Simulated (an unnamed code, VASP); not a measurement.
# GaP: VASP beside the unnamed code, part 2 of 2

One calculation is typed for both programs; each brings its own data sets and cutoff. How far apart do they land? The cell is taken from a series of VASP runs on this material, whose earlier steps may have relaxed, scaled or displaced it; both programs get it as it stands.

VASP 6.6.1 and the unnamed code.

So far. Step 4 (Side by side): The walks stopped with -0.02 GPa left in the unnamed code and 0.00 GPa in VASP; each walk ends within a tolerance, so the volume difference is uncertain by about these residues over the bulk modulus, most in soft cells.

### 5. VASP: zone-centre phonons, r2SCAN

Level of this step: r2SCAN; plane waves and PAW (Ga_d, P) (VASP).

Second derivatives magnify differences that forces hide, and they need a tight electronic threshold. The cell compared in this pair holds 80.93 Å³, against 78.36 Å³ for the pair before.

INCAR reads:

```
SYSTEM = GaP
PREC = Accurate
ENCUT = 450
EDIFF = 1E-08
NELM = 100
ISMEAR = 0
SIGMA = 0.03
LREAL = .FALSE.
ALGO = Normal
METAGGA = R2SCAN
LASPH = .TRUE.
NBANDS = 24
LORBIT = 11
LWAVE = .FALSE.
LCHARG = .FALSE.
KPAR = 8
IBRION = 6
NFREE = 2
POTIM = 0.015
NSW = 1
ISIF = 2
```

POSCAR reads:

```
GaP
1.0
    3.8409518313      0.0000000000      0.0000000000
   -1.9204759156      3.3263618606      0.0000000000
    0.0000000000      0.0000000000      6.3339570796
Ga P
2 2
Direct
    0.3333333333      0.6666666667      0.0000594556
    0.6666666667      0.3333333333      0.5000594556
    0.3333333333      0.6666666667      0.3739405444
    0.6666666667      0.3333333333      0.8739405444
```

KPOINTS reads:

```
Automatic mesh
0
Gamma
10 10 6
0 0 0
```

The projector-augmented-wave data sets are Ga_d and P (PBE family, release 64).

On the command line:

```bash
$ mpirun -np 8 vasp_std
```

Numbers of over 12 decimals in the logs are rounded to 6 here.

What it wrote:

```text
[banner, memory and clock lines left out]
running    8 mpi-ranks, on    1 nodes
[...]
[... a notice as in an earlier step ...]

|                                                                             |
|               ----> ADVICE to this user running VASP <----                  |
|                                                                             |
|     You enforced a specific xc type in the INCAR file but a different       |
|     [... a line on the potential file left out ...]
|     I HOPE YOU KNOW WHAT YOU ARE DOING!                                     |
|                                                                             |

 LDA part: xc-table for (None), standard interpolation
 POSCAR, INCAR and KPOINTS ok, starting setup
[...]
entering main loop
       N       E                     dE             d eps       ncg     rms          rms(c)
DAV:   1     0.206916811031E+03    0.20692E+03   -0.16719E+04  2696   0.211E+03
DAV:   2    -0.219742285085E+02   -0.22889E+03   -0.22230E+03  2928   0.456E+02
DAV:   3    -0.467637194355E+02   -0.24789E+02   -0.24609E+02  3384   0.120E+02
DAV:   4    -0.474317376013E+02   -0.66802E+00   -0.66760E+00  3280   0.220E+01
[...]
DAV:  17    -0.428878846710E+02   -0.53784E-07   -0.93095E-10  1848   0.296E-04    0.302E-05
DAV:  18    -0.428878846928E+02   -0.21771E-07   -0.27587E-10  1728   0.152E-04    0.931E-05
DAV:  19    -0.428878846888E+02    0.39345E-08   -0.83844E-11  1600   0.101E-04
   1 F= -.42887885E+02 E0= -.42887885E+02  d E =-.114217E-12
[... from here on, the cycles between the ionic steps are left out ...]
   2 F= -.42886797E+02 E0= -.42886797E+02  d E =-.147129E-11
   3 F= -.42886794E+02 E0= -.42886794E+02  d E =-.147003E-11
   4 F= -.42886391E+02 E0= -.42886391E+02  d E =-.294522E-22
   5 F= -.42886469E+02 E0= -.42886469E+02  d E =-.594615E-15
   6 F= -.42886707E+02 E0= -.42886707E+02  d E =-.146070E-12
   7 F= -.42886704E+02 E0= -.42886704E+02  d E =-.145024E-12
   8 F= -.42886376E+02 E0= -.42886376E+02  d E =-.157875E-15
   9 F= -.42886467E+02 E0= -.42886467E+02  d E =-.565858E-23
 Finite differences progress:
  Degree of freedom:   4/  4
  Displacement:        2/  2
  Total:               8/  8
```

OUTCAR, selected parts (step 5):

```text
  Total       -0.0657148     -0.0657148      0.1231144     -0.0000000     -0.0000000      0.0000000
  in kB       -1.3010399     -1.3010399      2.4374510     -0.0000000     -0.0000000      0.0000000
  external PRESSURE =      -0.0548763 kB  Pullay stress =       0.0000000 kB

 POSITION                                       TOTAL-FORCE (eV/Angst)
 -----------------------------------------------------------------------------------
     -0.00000      2.21757      0.00038        -0.000000     -0.000000     -0.090028
      1.92048      1.10879      3.16736         0.000000      0.000000     -0.063721
     -0.00000      2.21757      2.35352         0.000000     -0.000000      0.198231
      1.92048      1.10879      5.53550         0.000000     -0.000000     -0.044482
 -----------------------------------------------------------------------------------
    total drift:                                0.000001      0.000002     -0.013364

  FREE ENERGIE OF THE ION-ELECTRON SYSTEM (eV)
  ---------------------------------------------------
  free  energy   TOTEN  =       -42.8864667777 eV

  energy  without entropy=      -42.8864667777  energy(sigma->0) =      -42.88646678

[... 1 part as in an earlier step ...]

[... 2 further parts left out ...]
[key lines of the parts left out:]
E-fermi :   4.7834
```

The last energy, forces, stress and levels in OUTCAR belong to the last displaced cell, not to the cell of POSCAR.

### 6. The unnamed code: zone-centre phonons, r2SCAN

The same cell, functional, mesh and smearing now go to the unnamed code, which takes its cutoff from its data sets.

The cell is taken from a series of VASP runs on this material, whose earlier steps may have relaxed, scaled or displaced it; both programs get it as it stands.

input.yaml reads:

```yaml
crystal:
  lattice:
    - [3.8409518313, 0.0, 0.0]
    - [-1.9204759156, 3.3263618606, 0.0]
    - [0.0, 0.0, 6.3339570796]
  atoms:
    - { symbol: Ga, position: [0.3333333333, 0.6666666667, 5.94556e-05] }
    - { symbol: Ga, position: [0.6666666667, 0.3333333333, 0.5000594556] }
    - { symbol: P, position: [0.3333333333, 0.6666666667, 0.3739405444] }
    - { symbol: P, position: [0.6666666667, 0.3333333333, 0.8739405444] }
hamiltonian:
  xc: r2scan
  pseudopotentials: { kind: paw }
kpoints:
  mp_grid: { grid: [10, 10, 6] }
scf:
  occupations: { method: gaussian, width: 0.03 }
phonons:
  method: dfpt
  qpoints: [[0, 0, 0]]
```

On the command line:

```bash
$ dft run input.yaml --threads 4 --pin off --max-ram 9216MiB --backend cpu --events-out ev --progress --plain --runs-dir out
```

What it wrote:

```text
[...]
Crystal: 4 atoms, lattice volume = 80.925 Å³
Basis set: ecut = 500 eV, 2033 PW (Γ), exchange–correlation on 150×150×240 points (125 copies of the dense FFT grid, shifted against one another)
Bands: 22, of which v1, the nominal top of the filled ones, is band 18 counted from 1 (17 counted from 0)
Symmetry: 12 space group operations
k-points: 172 of 600 (irreducible under 2 space group operations, time reversal used)
[...]
non-analytic LO–TO correction: not included (Born effective charges unavailable; polar crystals: no LO–TO splitting at Γ)
--- Phonons (arbitrary-q DFPT): 1 explicit q-point ---
  q = [0, 0, 0] (of the zone-centre solve; hermiticity 1.32e-6, symmetrization 4.57e-8): -0.00 -0.00 0.00 81.80 81.80 233.68 351.31 351.31 357.44 360.96 360.96 375.32
  sum rule: each row above includes the acoustic sum rule's correction from the zone centre's row sums; it moved no ω² by more than (0.92 cm⁻¹)²
[key lines of the parts left out:]
SCF converged after 9 iterations
Free energy (F): -9100.929467 eV
Fermi energy:    7.880815 eV
```

The job ended after 2.6 min (4 threads of Arm Neoverse V1, shared host; peak memory 2.5 GiB; 10 min of CPU time).

### 7. Side by side

What differs besides the data sets and the points named for the pairs above, as far as they apply: VASP keeps PBE cores, the unnamed code makes them for the functional; the cutoff is 500 eV in the unnamed code and 450 eV in VASP; VASP uses finite displacements, the unnamed code perturbation theory. Total energies have different zeros and are not compared.

The two programs side by side:

| quantity | unnamed code | VASP | difference |
| --- | --- | --- | --- |
| optical mode 1 to 2 (cm⁻¹) | 81.8 | 74.4 | +9.93 % |
| optical mode 3 (cm⁻¹) | 233.7 | 240.3 | -2.75 % |
| optical mode 4 to 5 (cm⁻¹) | 351.3 | 351.1 | +0.07 % |
| optical mode 6 (cm⁻¹) | 357.4 | 359.4 | -0.55 % |
| optical mode 7 to 8 (cm⁻¹) | 361.0 | 360.5 | +0.13 % |
| optical mode 9 (cm⁻¹) | 375.3 | 375.4 | -0.02 % |

Modes are paired by rising frequency and degeneracy, not by their patterns, so a pair may still set unlike modes beside each other.

### 8. Results

```json
{"difference in edge c after relaxation, in the typed setting (relaxation of cell and atoms, LDA)": "0.0080 %", "r.m.s. difference of the optical zone-centre modes, each program's sorted by frequency (zone-centre phonons, r2SCAN)": "4.2 cm⁻¹", "difference in optical mode 1 to 2 (zone-centre phonons, r2SCAN)": "+9.9 %"}
```

What this shows: The difference in edge c after relaxation, in the typed setting is 0.0080 % (relaxation of cell and atoms, LDA), within the 1.2 % picked in this series as the mark of a large difference, as far as the stopping tolerances let one tell. Among the rows given in per cent, the largest difference of the zone-centre phonons, r2SCAN pair is in optical mode 1 to 2, +9.9 %. How closely two codes agree says nothing of how well the functional describes the real material.

[Lines on the potential files, build, host, timing and source positions are cut from VASP's logs without a mark.]

[Logs are printed without paths, hosts, clocks, repeated set-up lines and the standing remarks that a program may print on its own settings, such as how far it seeks lower states.]

[Hosts, paths, dates, database ids (printed as entryN), source tags and the programs' standing remarks are cut or masked in the printed files.]
